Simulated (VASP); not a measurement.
# Cs2Se: band edges, masses and strain, part 4 of 11

The runs below take Cs2Se at its given cell and follow the band edges through several levels. The start is a computed cell from the Materials Project.

VASP 6.6.1, plane waves and PAW; the level of theory is named at each step.

So far, least gap on mesh and path (eV): step 3 (bands on a dense mesh, LDA) 1.07; step 5 (bands with spin-orbit coupling, LDA, spin-orbit coupling) 1.03.

## (7) Dielectric tensor, Born charges and zone-centre modes

This step: LDA; plane waves and PAW (Cs_sv, Se) (VASP 6.6.1).

Perturbation theory gives the screening, the Born charges and the zone-centre modes; it wants a tight threshold.

Contents of INCAR:

```
SYSTEM = Cs2Se
PREC = Accurate
ENCUT = 400
EDIFF = 1E-08
NELM = 100
ISMEAR = 0
SIGMA = 0.02
LREAL = .FALSE.
ALGO = Normal
GGA = CA
NBANDS = 18
LORBIT = 11
LWAVE = .FALSE.
LCHARG = .FALSE.
KPAR = 4
IBRION = 8
LEPSILON = .TRUE.
```

Contents of POSCAR:

```
Cs2Se
1.0
    5.5050069140      0.0000000000      0.0000000000
   -2.7525034570      4.7674758360      0.0000000000
    0.0000000000      0.0000000000      6.6264140000
Cs Se
2 1
Direct
    0.6666666670      0.3333333330      0.7857068537
    0.3333333330      0.6666666670      0.2142931463
    0.0000000000      0.0000000000      0.0000000000
```

Contents of KPOINTS:

```
Automatic mesh
0
Gamma
8 8 6
0 0 0
```

PAW data sets: Cs_sv and Se (LDA family, release 64).

Started as:

```sh
> mpirun -np 4 vasp_std
```

The log of the run:

```text
[... set-up lines as in an earlier step ...]
 entering main loop
       N       E                     dE             d eps       ncg     rms          rms(c)
DAV:   1     0.139268312147E+03    0.13927E+03   -0.79405E+03  1800   0.850E+02
DAV:   2     0.298091949449E+01   -0.13629E+03   -0.13333E+03  2326   0.176E+02
DAV:   3    -0.108321750118E+02   -0.13813E+02   -0.13795E+02  1974   0.607E+01
DAV:   4    -0.110256003588E+02   -0.19343E+00   -0.19338E+00  2680   0.873E+00
DAV:   5    -0.110269469679E+02   -0.13466E-02   -0.13465E-02  2232   0.658E-01    0.376E+00
DAV:   6    -0.939316391436E+01    0.16338E+01   -0.37881E+00  1908   0.590E+00    0.196E+00
DAV:   7    -0.912734799898E+01    0.26582E+00   -0.14349E+00  2296   0.377E+00    0.115E+00
DAV:   8    -0.910860357960E+01    0.18744E-01   -0.20956E-01  2026   0.166E+00    0.391E-01
DAV:   9    -0.910219522262E+01    0.64084E-02   -0.28523E-01  2076   0.168E+00    0.445E-01
DAV:  10    -0.909472217029E+01    0.74731E-02   -0.27059E-02  1966   0.648E-01    0.154E-01
DAV:  11    -0.909463445851E+01    0.87712E-04   -0.21867E-02  1990   0.401E-01    0.790E-02
DAV:  12    -0.909420872141E+01    0.42574E-03   -0.35367E-03  1960   0.215E-01    0.130E-02
DAV:  13    -0.909423212831E+01   -0.23407E-04   -0.23429E-04  2310   0.600E-02    0.103E-02
DAV:  14    -0.909423102170E+01    0.11066E-05   -0.70674E-06  2338   0.120E-02    0.383E-03
DAV:  15    -0.909423028705E+01    0.73466E-06   -0.41789E-06  2052   0.690E-03    0.122E-03
DAV:  16    -0.909423030954E+01   -0.22491E-07   -0.62648E-07  2098   0.353E-03    0.693E-04
DAV:  17    -0.909423029624E+01    0.13294E-07   -0.64054E-08  2112   0.939E-04    0.482E-04
DAV:  18    -0.909423029775E+01   -0.15059E-08   -0.45027E-09  1558   0.343E-04
   1 F= -.90942303E+01 E0= -.90942303E+01  d E =-.374304E-19
 Linear response reoptimize wavefunctions to high precision
DAV:   1    -0.909423029659E+01    0.11610E-08   -0.32687E-09  1414   0.237E-04
DAV:   2    -0.909423029660E+01   -0.11141E-10   -0.37677E-10  1112   0.109E-04
 Linear response G [H, r] |phi>, progress :
  Direction:   1
       N       E                     dE             d eps       ncg     rms
RMM:   1    -0.991378241441E+02   -0.99138E+02    0.39312E+02  3634   0.832E+01
RMM:   2    -0.103910419870E+03   -0.47726E+01   -0.12772E+01  3353   0.175E+01
RMM:   3    -0.104128162777E+03   -0.21774E+00   -0.77660E-01  3253   0.284E+00
RMM:   4    -0.104139081436E+03   -0.10919E-01   -0.39488E-02  3476   0.658E-01
RMM:   5    -0.104139426569E+03   -0.34513E-03   -0.38918E-03  3538   0.148E-01
RMM:   6    -0.104139443738E+03   -0.17169E-04   -0.32960E-04  3586   0.375E-02
RMM:   7    -0.104139445745E+03   -0.20064E-05   -0.98647E-05  3553   0.140E-02
RMM:   8    -0.104139445947E+03   -0.20193E-06   -0.77711E-05  3313   0.751E-03
RMM:   9    -0.104139446572E+03   -0.62552E-06    0.15484E-05  3133   0.597E-03
RMM:  10    -0.104139446686E+03   -0.11438E-06   -0.55031E-04  3075   0.555E-03
RMM:  11    -0.104139446579E+03    0.10704E-06   -0.44445E-04  2932   0.544E-03
RMM:  12    -0.104139446624E+03   -0.44572E-07   -0.38560E-04  2873   0.541E-03
RMM:  13    -0.104139448844E+03   -0.22200E-05   -0.42695E-04  2804   0.540E-03
 Linear response G [H, r] |phi>, progress :
  Direction:   2
       N       E                     dE             d eps       ncg     rms
RMM:   1    -0.994729532774E+02   -0.99473E+02    0.38597E+02  3668   0.827E+01
RMM:   2    -0.104488833439E+03   -0.50159E+01   -0.11810E+01  3331   0.174E+01
RMM:   3    -0.104705180184E+03   -0.21635E+00   -0.65792E-01  3251   0.268E+00
RMM:   4    -0.104714228714E+03   -0.90485E-02   -0.35967E-02  3479   0.633E-01
RMM:   5    -0.104714527804E+03   -0.29909E-03   -0.34847E-03  3548   0.137E-01
RMM:   6    -0.104714536043E+03   -0.82387E-05   -0.28530E-04  3591   0.351E-02
RMM:   7    -0.104714536972E+03   -0.92908E-06   -0.66193E-05  3547   0.130E-02
RMM:   8    -0.104714537760E+03   -0.78764E-06   -0.37821E-05  3297   0.706E-03
RMM:   9    -0.104714537047E+03    0.71248E-06   -0.42171E-05  3118   0.566E-03
RMM:  10    -0.104714537274E+03   -0.22687E-06    0.10046E-05  3084   0.525E-03
RMM:  11    -0.104714536995E+03    0.27927E-06    0.22314E-04  2938   0.515E-03
RMM:  12    -0.104714536018E+03    0.97692E-06    0.18729E-04  2896   0.511E-03
RMM:  13    -0.104714536046E+03   -0.27442E-07    0.35462E-04  2829   0.510E-03
 Linear response G [H, r] |phi>, progress :
  Direction:   3
       N       E                     dE             d eps       ncg     rms
RMM:   1    -0.997434787375E+02   -0.99743E+02    0.33640E+02  3427   0.797E+01
RMM:   2    -0.104192216648E+03   -0.44487E+01   -0.96413E+00  3342   0.153E+01
RMM:   3    -0.104376621391E+03   -0.18440E+00   -0.67043E-01  3261   0.250E+00
RMM:   4    -0.104382302543E+03   -0.56812E-02   -0.44204E-02  3538   0.634E-01
RMM:   5    -0.104382518948E+03   -0.21640E-03   -0.35715E-03  3589   0.136E-01
RMM:   6    -0.104382537560E+03   -0.18613E-04   -0.35850E-04  3629   0.357E-02
RMM:   7    -0.104382537345E+03    0.21547E-06   -0.66656E-05  3551   0.119E-02
RMM:   8    -0.104382537155E+03    0.19008E-06   -0.69094E-05  3227   0.629E-03
RMM:   9    -0.104382537461E+03   -0.30630E-06   -0.65479E-05  3118   0.488E-03
RMM:  10    -0.104382537246E+03    0.21505E-06   -0.50801E-05  3016   0.452E-03
RMM:  11    -0.104382537477E+03   -0.23116E-06   -0.17992E-04  2860   0.444E-03
RMM:  12    -0.104382537266E+03    0.21110E-06   -0.21992E-04  2831   0.442E-03
RMM:  13    -0.104382537451E+03   -0.18483E-06   -0.17709E-04  2759   0.441E-03
 Linear response to external field (no local field effect), progress :
  Direction:   1
       N       E                     dE             d eps       ncg     rms          rms(c)
RMM:   1    -0.155742484567E+01   -0.15574E+01   -0.64655E+00  3815   0.408E+00
RMM:   2    -0.160981899250E+01   -0.52394E-01   -0.52389E-02  3384   0.835E-01
RMM:   3    -0.161006952990E+01   -0.25054E-03   -0.27354E-03  3269   0.119E-01
RMM:   4    -0.161013555058E+01   -0.66021E-04   -0.10602E-04  3383   0.188E-02
RMM:   5    -0.161013776784E+01   -0.22173E-05   -0.73971E-06  3424   0.415E-03
RMM:   6    -0.161013783101E+01   -0.63173E-07   -0.17171E-06  2727   0.124E-03
RMM:   7    -0.161013784159E+01   -0.10578E-07   -0.14320E-06  2447   0.680E-04
RMM:   8    -0.161013783035E+01    0.11238E-07   -0.12842E-06  2451   0.538E-04
RMM:   9    -0.161013783918E+01   -0.88271E-08   -0.13130E-06  2333   0.503E-04
RMM:  10    -0.161013782634E+01    0.12841E-07   -0.28338E-06  2251   0.500E-04
RMM:  11    -0.161013784993E+01   -0.23590E-07   -0.44319E-06  2240   0.499E-04
 change of polarisation eV/A/(eV/A) component  1 :     3.220     0.119     0.042
[...]
change of polarisation eV/A/(eV/A) component  2 :    -0.039     2.710     0.000
 dielectric tensor                  component  2 :    -0.041     3.820     0.000
 Linear response to external field, progress :
  Direction:   3
       N       E                     dE             d eps       ncg     rms          rms(c)
RMM:   1    -0.141544213234E+01   -0.14154E+01   -0.55247E+00  3797   0.389E+00
RMM:   2    -0.146262216435E+01   -0.47180E-01   -0.55283E-02  3364   0.821E-01    0.180E+00
RMM:   3    -0.112562987334E+01    0.33699E+00   -0.38532E-01  3255   0.227E+00    0.814E-01
RMM:   4    -0.106905148361E+01    0.56578E-01   -0.44471E-01  3528   0.218E+00    0.393E-01
RMM:   5    -0.110742675047E+01   -0.38375E-01   -0.46050E-02  3450   0.775E-01    0.102E-01
RMM:   6    -0.110990084001E+01   -0.24741E-02   -0.44562E-03  3283   0.172E-01    0.660E-02
RMM:   7    -0.111154198125E+01   -0.16411E-02   -0.80284E-04  3220   0.998E-02    0.208E-02
RMM:   8    -0.111407992050E+01   -0.25379E-02   -0.10728E-04  3408   0.329E-02    0.101E-02
RMM:   9    -0.111452652911E+01   -0.44661E-03    0.32186E-05  3274   0.176E-02    0.257E-03
RMM:  10    -0.111442032298E+01    0.10621E-03    0.86422E-06  3424   0.524E-03    0.106E-03
RMM:  11    -0.111437238945E+01    0.47934E-04    0.15402E-05  3277   0.265E-03    0.564E-04
RMM:  12    -0.111439421901E+01   -0.21830E-04    0.88148E-06  3493   0.825E-04    0.200E-04
RMM:  13    -0.111439312645E+01    0.10926E-05    0.59806E-06  3470   0.551E-04    0.427E-05
RMM:  14    -0.111439178164E+01    0.13448E-05    0.58457E-06  2942   0.308E-04    0.117E-05
RMM:  15    -0.111439082985E+01    0.95179E-06    0.19029E-06  2351   0.256E-04    0.613E-06
 change of polarisation eV/A/(eV/A) component  3 :    -0.003    -0.052     2.014
 dielectric tensor                  component  3 :    -0.003    -0.054     3.095
 Linear response DOF=           4
 Linear response progress:
  Degree of freedom:   1/  4
       N       E                     dE             d eps       ncg     rms          rms(c)
RMM:   1    -0.178644938823E+00   -0.17864E+00    0.11657E-01 13095   0.184E+00
RMM:   2    -0.179422658999E+00   -0.77772E-03   -0.28073E-03 11347   0.323E-01    0.248E-02
RMM:   3    -0.179436127881E+00   -0.13469E-04   -0.97057E-05 12968   0.505E-02    0.134E-02
RMM:   4    -0.179402076977E+00    0.34051E-04   -0.10222E-05 13527   0.162E-02    0.382E-03
RMM:   5    -0.179400213337E+00    0.18636E-05   -0.56396E-07 13656   0.364E-03    0.966E-04
RMM:   6    -0.179403154345E+00   -0.29410E-05   -0.13103E-07 13253   0.149E-03    0.210E-04
RMM:   7    -0.179402301706E+00    0.85264E-06   -0.28855E-08 13877   0.371E-04    0.533E-05
RMM:   8    -0.179402004556E+00    0.29715E-06   -0.86597E-08 13762   0.173E-04    0.204E-05
RMM:   9    -0.179402095010E+00   -0.90454E-07   -0.10155E-07 13839   0.124E-04    0.608E-06
RMM:  10    -0.179402120479E+00   -0.25469E-07   -0.48513E-08 14252   0.109E-04    0.209E-06
RMM:  11    -0.179402132230E+00   -0.11751E-07   -0.37323E-08 14184   0.104E-04    0.786E-07
RMM:  12    -0.179402128208E+00    0.40221E-08   -0.15145E-08 11984   0.102E-04    0.435E-07
 first order change of Fermi-energy  -0.67495E-03
 force on displaced ion       1 direction 1 :  -1.268   0.000  -0.000
 Born effective charge ion    1 direction 1 :   1.189   0.000  -0.000
 Linear response progress:
  Degree of freedom:   2/  4
       N       E                     dE             d eps       ncg     rms          rms(c)
RMM:   1    -0.188484565631E+00   -0.18848E+00    0.10422E-01  3313   0.180E+00
RMM:   2    -0.188835570345E+00   -0.35100E-03   -0.19534E-03  2920   0.276E-01    0.306E-02
RMM:   3    -0.188930964748E+00   -0.95394E-04   -0.78688E-05  3375   0.432E-02    0.160E-02
RMM:   4    -0.189017406924E+00   -0.86442E-04   -0.12997E-05  3446   0.166E-02    0.578E-03
RMM:   5    -0.189044656452E+00   -0.27250E-04   -0.81459E-07  3488   0.567E-03    0.140E-03
RMM:   6    -0.189045592220E+00   -0.93577E-06    0.15008E-08  3526   0.110E-03    0.771E-04
RMM:   7    -0.189043400665E+00    0.21916E-05   -0.96382E-08  3461   0.910E-04    0.175E-04
RMM:   8    -0.189043656778E+00   -0.25611E-06   -0.31463E-08  3416   0.345E-04    0.727E-05
RMM:   9    -0.189043348355E+00    0.30842E-06   -0.73062E-09  3506   0.197E-04    0.364E-05
RMM:  10    -0.189043387092E+00   -0.38737E-07   -0.85607E-09  3574   0.144E-04    0.784E-06
RMM:  11    -0.189043426841E+00   -0.39749E-07   -0.62104E-09  3598   0.114E-04    0.390E-06
RMM:  12    -0.189043444024E+00   -0.17183E-07   -0.15963E-08  3712   0.112E-04    0.119E-06
RMM:  13    -0.189043433095E+00    0.10929E-07   -0.23170E-08  3258   0.108E-04    0.575E-07
RMM:  14    -0.189043432321E+00    0.77361E-09   -0.11115E-08  3181   0.108E-04    0.188E-07
 first order change of Fermi-energy   0.50912E+00
 force on displaced ion       1 direction 3 :  -0.000   0.000  -0.986
 Born effective charge ion    1 direction 3 :   0.000   0.000   0.721
 Linear response progress:
  Degree of freedom:   3/  4
       N       E                     dE             d eps       ncg     rms          rms(c)
RMM:   1    -0.914823567166E-01   -0.91482E-01    0.69967E-02  8798   0.105E+00
RMM:   2    -0.903126862492E-01    0.11697E-02   -0.58029E-03  6885   0.227E-01    0.539E-02
RMM:   3    -0.904683416866E-01   -0.15566E-03   -0.51262E-04  7351   0.706E-02    0.316E-02
RMM:   4    -0.908294940651E-01   -0.36115E-03   -0.26022E-04  7108   0.556E-02    0.116E-02
RMM:   5    -0.907586110159E-01    0.70883E-04   -0.10379E-05  7229   0.117E-02    0.528E-03
RMM:   6    -0.907869546627E-01   -0.28344E-04   -0.19828E-06  7397   0.628E-03    0.161E-03
RMM:   7    -0.907806824179E-01    0.62722E-05   -0.12923E-07  7481   0.157E-03    0.487E-04
RMM:   8    -0.907775388594E-01    0.31436E-05   -0.34132E-08  7116   0.592E-04    0.285E-04
RMM:   9    -0.907791782324E-01   -0.16394E-05   -0.50043E-08  7595   0.289E-04    0.310E-05
RMM:  10    -0.907788230520E-01    0.35518E-06   -0.48690E-08  7873   0.117E-04    0.249E-05
RMM:  11    -0.907787940963E-01    0.28956E-07   -0.73386E-08  8099   0.795E-05    0.304E-06
RMM:  12    -0.907787536039E-01    0.40492E-07   -0.25994E-10  8006   0.667E-05    0.182E-06
RMM:  13    -0.907787627129E-01   -0.91090E-08   -0.42962E-09  7301   0.640E-05    0.996E-07
 first order change of Fermi-energy  -0.26231E-03
 force on displaced ion       3 direction 1 :  -2.082   0.000   0.000
 Born effective charge ion    3 direction 1 :  -2.377   0.000   0.000
 Linear response progress:
  Degree of freedom:   4/  4
       N       E                     dE             d eps       ncg     rms          rms(c)
RMM:   1    -0.942600371987E-01   -0.94260E-01    0.69976E-02  3656   0.104E+00
RMM:   2    -0.933187958484E-01    0.94124E-03   -0.44249E-03  3007   0.199E-01    0.478E-02
RMM:   3    -0.933948705821E-01   -0.76075E-04   -0.35555E-04  3308   0.592E-02    0.269E-02
RMM:   4    -0.936270522306E-01   -0.23218E-03   -0.37087E-04  3496   0.533E-02    0.129E-02
RMM:   5    -0.935047829982E-01    0.12227E-03   -0.16577E-05  3158   0.132E-02    0.488E-03
RMM:   6    -0.935087389259E-01   -0.39559E-05   -0.75696E-06  3485   0.804E-03    0.219E-03
RMM:   7    -0.935014368258E-01    0.73021E-05   -0.59868E-07  3165   0.255E-03    0.435E-04
RMM:   8    -0.934976214459E-01    0.38154E-05   -0.96490E-08  3291   0.955E-04    0.377E-04
RMM:   9    -0.934983307948E-01   -0.70935E-06   -0.20742E-08  3441   0.286E-04    0.434E-05
RMM:  10    -0.934987365429E-01   -0.40575E-06   -0.44200E-08  3485   0.114E-04    0.574E-05
RMM:  11    -0.934985122249E-01    0.22432E-06    0.45118E-08  3419   0.844E-05    0.649E-06
RMM:  12    -0.934985820386E-01   -0.69814E-07    0.12141E-07  3519   0.594E-05    0.318E-06
RMM:  13    -0.934985352842E-01    0.46754E-07    0.13641E-07  3241   0.517E-05    0.112E-06
RMM:  14    -0.934985386102E-01   -0.33260E-08    0.84789E-08  2752   0.489E-05    0.766E-07
 first order change of Fermi-energy   0.16744E-03
 force on displaced ion       3 direction 3 :  -0.000  -0.000  -1.390
 Born effective charge ion    3 direction 3 :  -0.000   0.000  -1.443
 Born effective charges drift removed
 Linear response finished
```

Run time: 8.8 min. Hardware: 4 MPI ranks of Intel Xeon Platinum 8488C (Sapphire Rapids), shared host; peak memory 3.8 GiB.

[end of part 4 of 11]

[Lines on the potential files, build, host, timing and source positions are cut from VASP's logs without a mark.]

[Logs are printed without paths, hosts, clocks, repeated set-up lines and the standing remarks that a program may print on its own settings, such as how far it seeks lower states.]

[Hosts, paths, dates, database ids (printed as entryN), source tags and the programs' standing remarks are cut or masked in the printed files.]

[In band tables of VASP the shares of atoms and orbitals are scaled to a sum of 1 inside the atoms' spheres.]
